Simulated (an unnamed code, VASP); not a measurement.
# Cross-check of GaP between VASP and the unnamed code

Aim: how closely do two programs agree when they are given the same cell, functional and k mesh? The cell is taken from a series of VASP runs on this material, whose earlier steps may have relaxed, scaled or displaced it; both programs get it as it stands.

Program: the unnamed code. Level of theory: plane waves, with VASP 6.6.1 beside it; relaxation of cell and atoms at PBEsol with D3(BJ) and zone-centre phonons at PBEsol with D3(BJ). Results are calculated unless marked as measured.

## 1. Set-up

Symmetry: F-43m, No. 216, cubic system. Conventional cell: a = 5.388 Å, b = 5.388 Å, c = 5.388 Å, α = 90.00°, β = 90.00°, γ = 90.00°. Ga has 4 P at 2.33 Å nearest. Nearest to P lie 4 Ga at 2.33 Å. Farther neighbours are not listed.

Structure file:

```cif
data_structure
_symmetry_space_group_name_H-M 'P 1'
_symmetry_Int_Tables_number 1
_cell_length_a 3.8100
_cell_length_b 3.8100
_cell_length_c 3.8100
_cell_angle_alpha 60.000
_cell_angle_beta 60.000
_cell_angle_gamma 60.000
_cell_volume 39.11
loop_
_atom_site_label
_atom_site_type_symbol
_atom_site_fract_x
_atom_site_fract_y
_atom_site_fract_z
_atom_site_occupancy
Ga1 Ga 0.00000 0.00000 0.00000 1
P2 P 0.75000 0.75000 0.75000 1
```

## 2. VASP: relaxation of cell and atoms, PBEsol with D3(BJ)

The relaxed volume is the usual yardstick between codes: its relative difference is about their pressure difference at one cell divided by the bulk modulus.

Lines of VASP's logs that name or quote its potential files are left out.

Input file INCAR:

```
SYSTEM = GaP
PREC = Accurate
ENCUT = 450
EDIFF = 1E-07
NELM = 100
ISMEAR = 0
SIGMA = 0.03
LREAL = .FALSE.
ALGO = Normal
GGA = PS
IVDW = 12
NBANDS = 15
LORBIT = 11
LWAVE = .FALSE.
LCHARG = .FALSE.
KPAR = 4
IBRION = 2
NSW = 50
ISIF = 3
EDIFFG = -0.002
```

Input file POSCAR:

```
GaP
1.0
    0.0000000000      2.6940739669      2.6940739669
    2.6940739669      0.0000000000      2.6940739669
    2.6940739669      2.6940739669      0.0000000000
Ga P
1 1
Direct
    0.0000000000      0.0000000000      0.0000000000
    0.7500000000      0.7500000000      0.7500000000
```

Input file KPOINTS:

```
Automatic mesh
0
Gamma
10 10 10
0 0 0
```

Potentials, in the order of the species: Ga_d and P (PBE family, release 64).

The run is started by

```sh
$ mpirun -np 4 vasp_std
```

Numbers of over 12 decimals in the logs are rounded to 6 here.

What it wrote:

```text
[banner, memory and clock lines left out]
running    4 mpi-ranks, on    1 nodes
 distrk:  each k-point on    1 cores,    4 groups
 distr:  one band on    1 cores,    1 groups

 POSCAR found type information on POSCAR GaP
 POSCAR found :  2 types and       2 ions
|                                                                             |
|               ----> ADVICE to this user running VASP <----                  |
|                                                                             |
|     You enforced a specific xc type in the INCAR file but a different       |
|     [... a line on the potential file left out ...]
|     I HOPE YOU KNOW WHAT YOU ARE DOING!                                     |
|                                                                             |

 LDA part: xc-table for (Slater+PW92), standard interpolation
 POSCAR, INCAR and KPOINTS ok, starting setup
 FFT: planning ... GRIDC
 FFT: planning ... GRID_SOFT
 FFT: planning ... GRID
 WAVECAR not read
 entering main loop
       N       E                     dE             d eps       ncg     rms          rms(c)
DAV:   1     0.768170637959E+02    0.76817E+02   -0.84527E+03  1457   0.159E+03
DAV:   2    -0.427067153794E+01   -0.81088E+02   -0.77232E+02  1578   0.304E+02
DAV:   3    -0.101209159972E+02   -0.58502E+01   -0.58276E+01  1795   0.670E+01
DAV:   4    -0.102112894787E+02   -0.90373E-01   -0.90335E-01  1774   0.898E+00
DAV:   5    -0.102130504654E+02   -0.17610E-02   -0.17609E-02  1788   0.109E+00    0.430E+00
DAV:   6    -0.995986552452E+01    0.25318E+00   -0.37530E-01  2163   0.126E+01    0.274E+00
DAV:   7    -0.991809836306E+01    0.41767E-01   -0.89867E-02  1939   0.249E+00    0.102E+00
DAV:   8    -0.991521703034E+01    0.28813E-02   -0.12808E-02  1788   0.141E+00    0.188E-01
DAV:   9    -0.991535887834E+01   -0.14185E-03   -0.10826E-03  2052   0.466E-01    0.661E-02
DAV:  10    -0.991537504300E+01   -0.16165E-04   -0.61158E-05  2155   0.830E-02    0.269E-02
DAV:  11    -0.991539937624E+01   -0.24333E-04   -0.25301E-05  1606   0.549E-02    0.558E-03
DAV:  12    -0.991539934241E+01    0.33837E-07   -0.10996E-06  1833   0.138E-02    0.400E-03
DAV:  13    -0.991539946078E+01   -0.11837E-06   -0.27754E-07  1774   0.426E-03    0.125E-03
DAV:  14    -0.991539944519E+01    0.15587E-07   -0.49289E-09  1041   0.870E-04
   1 F= -.10497584E+02 E0= -.10497584E+02  d E =-.104976E+02
 curvature:   0.00 expect dE= 0.000E+00 dE for cont linesearch  0.000E+00
 trial: gam= 0.00000 g(F)=  0.478E-46 g(S)=  0.173E-05 ort = 0.000E+00 (trialstep = 0.100E+01)
 search vector abs. value=  0.173E-05
 bond charge predicted
       N       E                     dE             d eps       ncg     rms          rms(c)
DAV:   1    -0.991521469779E+01    0.18476E-03   -0.22966E-04  1802   0.301E-01    0.259E-02
DAV:   2    -0.991519948655E+01    0.15211E-04   -0.24442E-05  1746   0.118E-01    0.117E-02
DAV:   3    -0.991519588870E+01    0.35979E-05   -0.36969E-06  1921   0.396E-02    0.271E-03
DAV:   4    -0.991519565048E+01    0.23822E-06   -0.40426E-07  1592   0.834E-03    0.112E-03
DAV:   5    -0.991519566375E+01   -0.13277E-07   -0.30884E-08   838   0.246E-03
   2 F= -.10497584E+02 E0= -.10497584E+02  d E =-.617231E-06
 trial-energy change:   -0.000001  1 .order    0.000000   -0.000002    0.000002
 step:   0.7160(harm=  0.4942)  dis= 0.00000  next Energy=   -10.497585 (dE=-0.855E-06)
 bond charge predicted
       N       E                     dE             d eps       ncg     rms          rms(c)
DAV:   1    -0.991525547916E+01   -0.59829E-04   -0.18425E-05  1781   0.851E-02    0.740E-03
DAV:   2    -0.991525426827E+01    0.12109E-05   -0.19913E-06  1753   0.338E-02    0.333E-03
DAV:   3    -0.991525392429E+01    0.34398E-06   -0.28899E-07  1263   0.113E-02    0.762E-04
DAV:   4    -0.991525386625E+01    0.58043E-07   -0.37769E-08   845   0.250E-03
   3 F= -.10497584E+02 E0= -.10497584E+02  d E =-.757822E-06
 curvature:  -0.20 expect dE=-0.110E-06 dE for cont linesearch -0.110E-06
 trial: gam=-0.24599 g(F)=  0.184E-46 g(S)=  0.550E-06 ort = 0.976E-06 (trialstep = 0.943E+00)
 search vector abs. value=  0.175E-06
 reached required accuracy - stopping structural energy minimisation
```

OUTCAR, selected parts (step 2):

```text
ion  position               nearest neighbor table
   1  0.000  0.000  0.000-   2 2.33   2 2.33   2 2.33   2 2.33
   2  0.750  0.750  0.750-   1 2.33   1 2.33   1 2.33   1 2.33

  LATTYP: Found a face centered cubic cell.
 ALAT       =     5.3881479338

 Subroutine GETGRP returns: Found 24 space group operations
 (whereof 24 operations were pure point group operations)

The static configuration has the point symmetry T_d .

 Found     47 irreducible k-points:

   k-points           NKPTS =     47   k-points in BZ     NKDIM =     47   number of bands    NBANDS=     15

   dimension x,y,z NGX =    28 NGY =   28 NGZ =   28
   dimension x,y,z NGXF=    56 NGYF=   56 NGZF=   56

   ENCUT  =  450.0 eV  33.07 Ry    5.75 a.u.   6.59  6.59  6.59*2*pi/ulx,y,z

   NELECT =      18.0000    total number of electrons

 k-points in reciprocal lattice and weights: Automatic mesh
   0.00000000  0.00000000  0.00000000       0.001
   0.10000000  0.00000000  0.00000000       0.008
   0.20000000  0.00000000  0.00000000       0.008
   0.30000000  0.00000000  0.00000000       0.008
   0.40000000  0.00000000  0.00000000       0.008
   0.50000000  0.00000000  0.00000000       0.004
   0.10000000  0.10000000  0.00000000       0.006
   0.20000000  0.10000000  0.00000000       0.024
   0.30000000  0.10000000  0.00000000       0.024
[...]
-0.30000000  0.40000000  0.20000000       0.024
  -0.30000000  0.50000000  0.20000000       0.012

 Edisp (eV)   -0.58239

 average (electrostatic) potential at core
       1 -64.8783       2 -83.0650

 E-fermi :   5.1357

 k-point     1 :       0.0000    0.0000    0.0000
  band No.  band energies     occupation
    ...
      5      -9.5631      2.00000
      6      -7.8634      2.00000
      7       4.9287      2.00000
      8       4.9287      2.00000
      9       4.9287      2.00000
     10       6.9675      0.00000
     11       8.7458      0.00000
     12       8.7458      0.00000
     13       8.7458      0.00000
     14      13.6491      0.00000
    ...

 k-point     2 :       0.1000    0.0000    0.0000
  band No.  band energies     occupation
    ...
      5      -9.5632      2.00000
      6      -7.7260      2.00000
      7       3.7261      2.00000
      8       4.7625      2.00000
      9       4.7625      2.00000
     10       7.4767      0.00000
     11       8.9971      0.00000
     12       8.9971      0.00000
     13       9.1222      0.00000
     14      14.2394      0.00000
    ...

 k-point     3 :       0.2000    0.0000    0.0000
  band No.  band energies     occupation
    ...
      5      -9.5627      2.00000
      6      -7.3280      2.00000
      7       1.8531      2.00000
      8       4.4063      2.00000
      9       4.4063      2.00000
     10       7.3093      0.00000
     11       9.4745      0.00000
     12       9.4745      0.00000
     13      10.5486      0.00000
     14      13.7907      0.00000
    ...

 Edisp (eV)   -0.58233

  Total      -0.00276    -0.00276    -0.00276     0.00000     0.00000    -0.00000
  in kB      -0.11298    -0.11298    -0.11298     0.00000     0.00000    -0.00000
  external pressure =       -0.11 kB  Pullay stress =        0.00 kB

  energy-cutoff  :      450.00
  volume of cell :       39.10
      direct lattice vectors                 reciprocal lattice vectors
     0.000000000  2.693846243  2.693846243    -0.185608218  0.185608218  0.185608218
     2.693846243  0.000000000  2.693846243     0.185608218 -0.185608218  0.185608218
     2.693846243  2.693846243  0.000000000     0.185608218  0.185608218 -0.185608218

 POSITION                                       TOTAL-FORCE (eV/Angst)
 -----------------------------------------------------------------------------------
      0.00000      0.00000      0.00000        -0.000000      0.000000     -0.000000
      4.04077      4.04077      4.04077         0.000000     -0.000000      0.000000
 -----------------------------------------------------------------------------------
    total drift:                               -0.000000     -0.000000     -0.000000

  FREE ENERGIE OF THE ION-ELECTRON SYSTEM (eV)
  ---------------------------------------------------
  free  energy   TOTEN  =       -10.4975844277 eV

  energy  without entropy=      -10.4975844277  energy(sigma->0) =      -10.49758443

 reached required accuracy - stopping structural energy minimisation

 total charge
# of ion       s       p       d       tot
------------------------------------------
    1        0.868   0.892  10.020  11.780
    2        1.016   1.529   0.000   2.545
--------------------------------------------------
tot          1.884   2.422  10.020  14.326

[... 3 further parts left out ...]
```

The run keeps the 24 symmetry operations of its start, so it cannot find a distortion of lower symmetry.

## 3. The unnamed code: relaxation of cell and atoms, PBEsol with D3(BJ)

The unnamed code runs on its default PAW (the set named soft_2) files.

The same cell, functional, mesh and smearing now go to the unnamed code, which takes its cutoff from its data sets.

Input file input.yaml:

```yaml
crystal:
  lattice:
    - [0.0, 2.6940739669, 2.6940739669]
    - [2.6940739669, 0.0, 2.6940739669]
    - [2.6940739669, 2.6940739669, 0.0]
  atoms:
    - { symbol: Ga, position: [0.0, 0.0, 0.0] }
    - { symbol: P, position: [0.75, 0.75, 0.75] }
hamiltonian:
  xc: pbesol
  pseudopotentials: { kind: paw }
  dispersion: d3bj
kpoints:
  mp_grid: { grid: [10, 10, 10] }
scf:
  occupations: { method: gaussian, width: 0.03 }
relax:
  f_tol: 0.01
  max_steps: 60
  cell: { stress_tol: 0.05 }
output:
  forces: true
  stress: true
```

The run is started by

```sh
$ dft run input.yaml --threads 4 --pin off --max-ram 9216MiB --backend cpu --events-out ev --progress --plain --runs-dir out
```

What it wrote:

```text
Engine: dft, aarch64-unknown-linux-gnu
Pseudopotentials: kind: paw
Pseudopotential: Ga, paw, valence charge 13, recommended cutoff 420 eV (normal), Ga.paw
Pseudopotential: P, paw, valence charge 5, recommended cutoff 420 eV (normal), P.paw
Functional definition: PBEsol
  exchange = pbesol_x
  correlation = pbesol_c
Crystal: 2 atoms, lattice volume = 39.107 Å³
Basis set: ecut = 420 eV, 749 PW (Γ), exchange–correlation on 54×54×54 points (8 copies of the dense FFT grid, shifted against one another)
Bands: 13, of which v1, the nominal top of the filled ones, is band 9 counted from 1 (8 counted from 0)
Symmetry: 24 space group operations
Space group: F-43m (ITA 216), of the structure as read, at distance tolerance 3.4e-5 Å
k-points: 47 of 1000 (time reversal used)
Non-local potential: Ga, projectors of the file, l = 0: 2, l = 1: 2, l = 2: 3, l = 3: 1
Non-local potential: P, projectors of the file, l = 0: 2, l = 1: 2, l = 2: 2
PAW form: soft (Blöchl's): semilocal exchange-correlation on the pseudo side does not see the compensation charge
PAW frozen core: Ga, regenerated for the run's functional, and the local potential with it (the file was generated under x = pbe(κ = 0.804, μ = 0.219515), c = pbe(β = 0.066725))
PAW frozen core: P, regenerated for the run's functional, and the local potential with it (the file was generated under x = pbe(κ = 0.804, μ = 0.219515), c = pbe(β = 0.066725))
PAW one-centre angular grid: Ga, 590 points (default); XC on 64 Gauss nodes
PAW one-centre angular grid: P, 110 points (default); XC on 64 Gauss nodes
Initial density: superposition of atomic densities (neutral atoms: chi_scale 0, normalization atom), corrected by the library's trained network
Initial wavefunctions: pseudopotential atomic-orbital guess
Functional: x = pbesol(κ = 0.804, μ = 0.123457), c = pbesol(β = 0.046)
SCF iter   1: F=—  HF=-4484.636021 eV  |F-HF|=—  |Δ(HF+E_count)|=         —  Δρ=4.56e-3  dr2=1.28e-2  ethr=1.77e-3  ⟨swp⟩=6.3  Hψ=4147  notcnv=0
preconditioner: auto → none  [insulator: Δε(μ)=1.361 eV  Ē_g=15.584 eV  σ=0.030 eV  W_gap=1.00  n_scr=14 (ndim 8)  ℏωp=25.2 eV  f_vac=0.009  D(μ)=0.00/eV (n_scr^D=0)  ε∞_Penn≈3.6]
SCF iter   2: F=—  HF=-4484.631047 eV  |F-HF|=—  |Δ(HF+E_count)|=   4.97e-3  Δρ=1.82e-3  dr2=9.40e-4  ethr=7.09e-5  ⟨swp⟩=3.2  Hψ=1425  notcnv=0
SCF iter   3: F=—  HF=-4484.630868 eV  |F-HF|=—  |Δ(HF+E_count)|=   1.79e-4  Δρ=5.03e-4  dr2=1.06e-4  ethr=5.22e-6  ⟨swp⟩=2.0  Hψ=1204  notcnv=0
SCF iter   4: F=—  HF=-4484.630839 eV  |F-HF|=—  |Δ(HF+E_count)|=   2.95e-5  Δρ=2.60e-4  dr2=1.66e-5  ethr=5.87e-7  ⟨swp⟩=2.0  Hψ=1034  notcnv=0
SCF iter   5: F=—  HF=-4484.630847 eV  |F-HF|=—  |Δ(HF+E_count)|=   8.28e-6  Δρ=3.84e-5  dr2=2.93e-7  ethr=9.25e-8  ⟨swp⟩=2.0  Hψ=754  notcnv=0
SCF iter   6: F=-4484.630847 eV  HF=-4484.630847 eV  |F-HF|=1.37e-8  |Δ(HF+E_count)|=   2.96e-7  Δρ=8.32e-6  dr2=1.38e-8  ethr=5.56e-10  ⟨swp⟩=5.0  Hψ=2178  notcnv=0
SCF 1 converged in 6 iterations: F = -4484.630847 eV  dr2 = 1.38e-8
  greatest PAW one-centre occupation: 0.994 electrons in one spin orbital (limit 2), on the Ga atom at site 0 (counted from 0), in its partial waves of l = 2
relax step   1: F+E_penalty+E_count = -4484.63084734 eV  Δ(F+E_penalty+E_count) = +0.000e0 eV  max|allowed force component| = 2.498e-16 eV/Å  Δτ_max = 0.0000 Å  P = +0.158 GPa  Ω = 39.107 Å³  (6 SCF iters, dr2 threshold 1.00e-7 eV, accepted)
[...]
relax step   2: F+E_penalty+E_count = -4484.63086469 eV  Δ(F+E_penalty+E_count) = -1.735e-5 eV  max|allowed force component| = 4.163e-17 eV/Å  Δτ_max = 0.0000 Å  P = +0.049 GPa  Ω = 39.154 Å³  energy of the carried Pulay correction = -1.275e-5 eV  (3 SCF iters, dr2 threshold 6.23e-8 eV, accepted)
[...]
relax step   3: F+E_penalty+E_count = -4484.63087394 eV  Δ(F+E_penalty+E_count) = -9.255e-6 eV  max|allowed force component| = 6.939e-17 eV/Å  Δτ_max = 0.0000 Å  P = +0.050 GPa  Ω = 39.154 Å³  stress off target by 4.96e-2 GPa  SCF on the basis re-selected at this cell (its energy is not comparable with the rows above)  (4 SCF iters)
basis re-selected at this cell: Δ(F+E_penalty+E_count) = -9.255e-6 eV, ΔP = +0.000 GPa vs the last step (what re-selecting the basis moved, of the pressure what is left beyond the Pulay correction that the steps carried, after the strain that the cell walked since its last selection, with what the two solves' SCF thresholds leave and, on support functions, any second-order correction that the steps lacked; it is no m [...]
SCF converged after 4 iterations
Free energy (F): -4484.630874 eV
Harris-Foulkes:  -4484.630874 eV  (|F-HF|=3.64e-12)
Internal energy: -4484.630874 eV  (E = F + TS)
E sigma→0 (E₀):  -4484.630874 eV
Fermi energy:    8.133823 eV
--- Per-component energies (eV) ---
  E_band       = -54.118766
  E_kinetic    = 187.157116
  E_local      = -2179.291501  (includes V_loc(G=0)·N_el)
  E_nonlocal   = 460.091766
  E_hartree    = 1008.039353
  E_xc         = -130.224275
  E_vxc        = -119.722949  (∫ρ·V_xc dr)
  E_paw        = -2503.422663  (= ΣΔE_a)
  E_vpaw       = -418.431963  (= ΣTr[D̂ρ^β])
  E_aug_tail   = -0.000122  (compensation charges beyond the density's cutoff)
  E_ewald      = -1327.307964
  E_disp       = -0.581657  (pairwise vdW)
  E_core_change = 0.909074  (= ΣΔE_core)
  E_smearing   = -0.000000  (= −TS)
  E_closure    = 0.000000  (closes the sum)
  Σ components = -4484.630874   (vs F -4484.630874, Δ=0.00e0)
--- Forces (eV/Å), atoms counted from 1 ---
  atom   1  Ga    -0.00000000    -0.00000000     0.00000000
  atom   2  P      0.00000000     0.00000000    -0.00000000
  max |Σ_I F_I| component: 6.82e-17 eV/Å
--- Stress (GPa, compression-positive) ---
        0.049562      -0.000000      -0.000000
       -0.000000       0.049562       0.000000
       -0.000000       0.000000       0.049562
  P = ⅓ Tr σ = 0.0496 GPa (0.496 kbar)
--- Relaxed structure (2 steps of the walk, 2 accepted, 1 SCFs on fresh bases) ---
  F+E_penalty+E_count = -4484.63087394 eV   max|allowed force component| = 6.939e-17 eV/Å   (the final SCF, on the basis selected at the relaxed cell)
  cell:  # Å, volume = 39.1540 Å³
    - [0, 2.695144, 2.695144]
    - [2.695144, 0, 2.695144]
    - [2.695144, 2.695144, 0]
  atoms:
    - { symbol: Ga, position: [0, 0, 0] }
    - { symbol: P, position: [0.75, 0.75, 0.75] }
```

Elapsed: 2.5 s, on 4 threads of Arm Neoverse V1, shared host; peak memory 0.34 GiB.

## 4. Comparison

Known differences besides the potentials themselves: both relaxations stop at a tolerance, which leaves soft axes loose, and VASP keeps its plane-wave basis; the cutoff is 420 eV in the unnamed code and 450 eV in VASP; the unnamed code makes its cores anew for this functional, VASP keeps those of its PBE data sets; VASP leaves aspherical gradient terms in its spheres out (LASPH is not set), the unnamed code keeps them; the unnamed code adds a Pulay correction to the stress that steers its cell, VASP none. Total energies have different zeros and are not compared.

The two programs side by side:

```
                                         quantity  unnamed  VASP  difference
                                      volume (Å³)   39.15  39.10     +0.14 %
edge a after relaxation, in the typed setting (Å)   3.812  3.810     +0.05 %
```

The walks stopped with 0.05 GPa left in the unnamed code and -0.01 GPa in VASP; each walk ends within a tolerance, so the volume difference is uncertain by about these residues over the bulk modulus, most in soft cells.

[end of part 1 of 2]

[Lines on the potential files, build, host, timing and source positions are cut from VASP's logs without a mark.]

[Logs are printed without paths, hosts, clocks, repeated set-up lines and the standing remarks that a program may print on its own settings, such as how far it seeks lower states.]

[Hosts, paths, dates, database ids (printed as entryN), source tags and the programs' standing remarks are cut or masked in the printed files.]
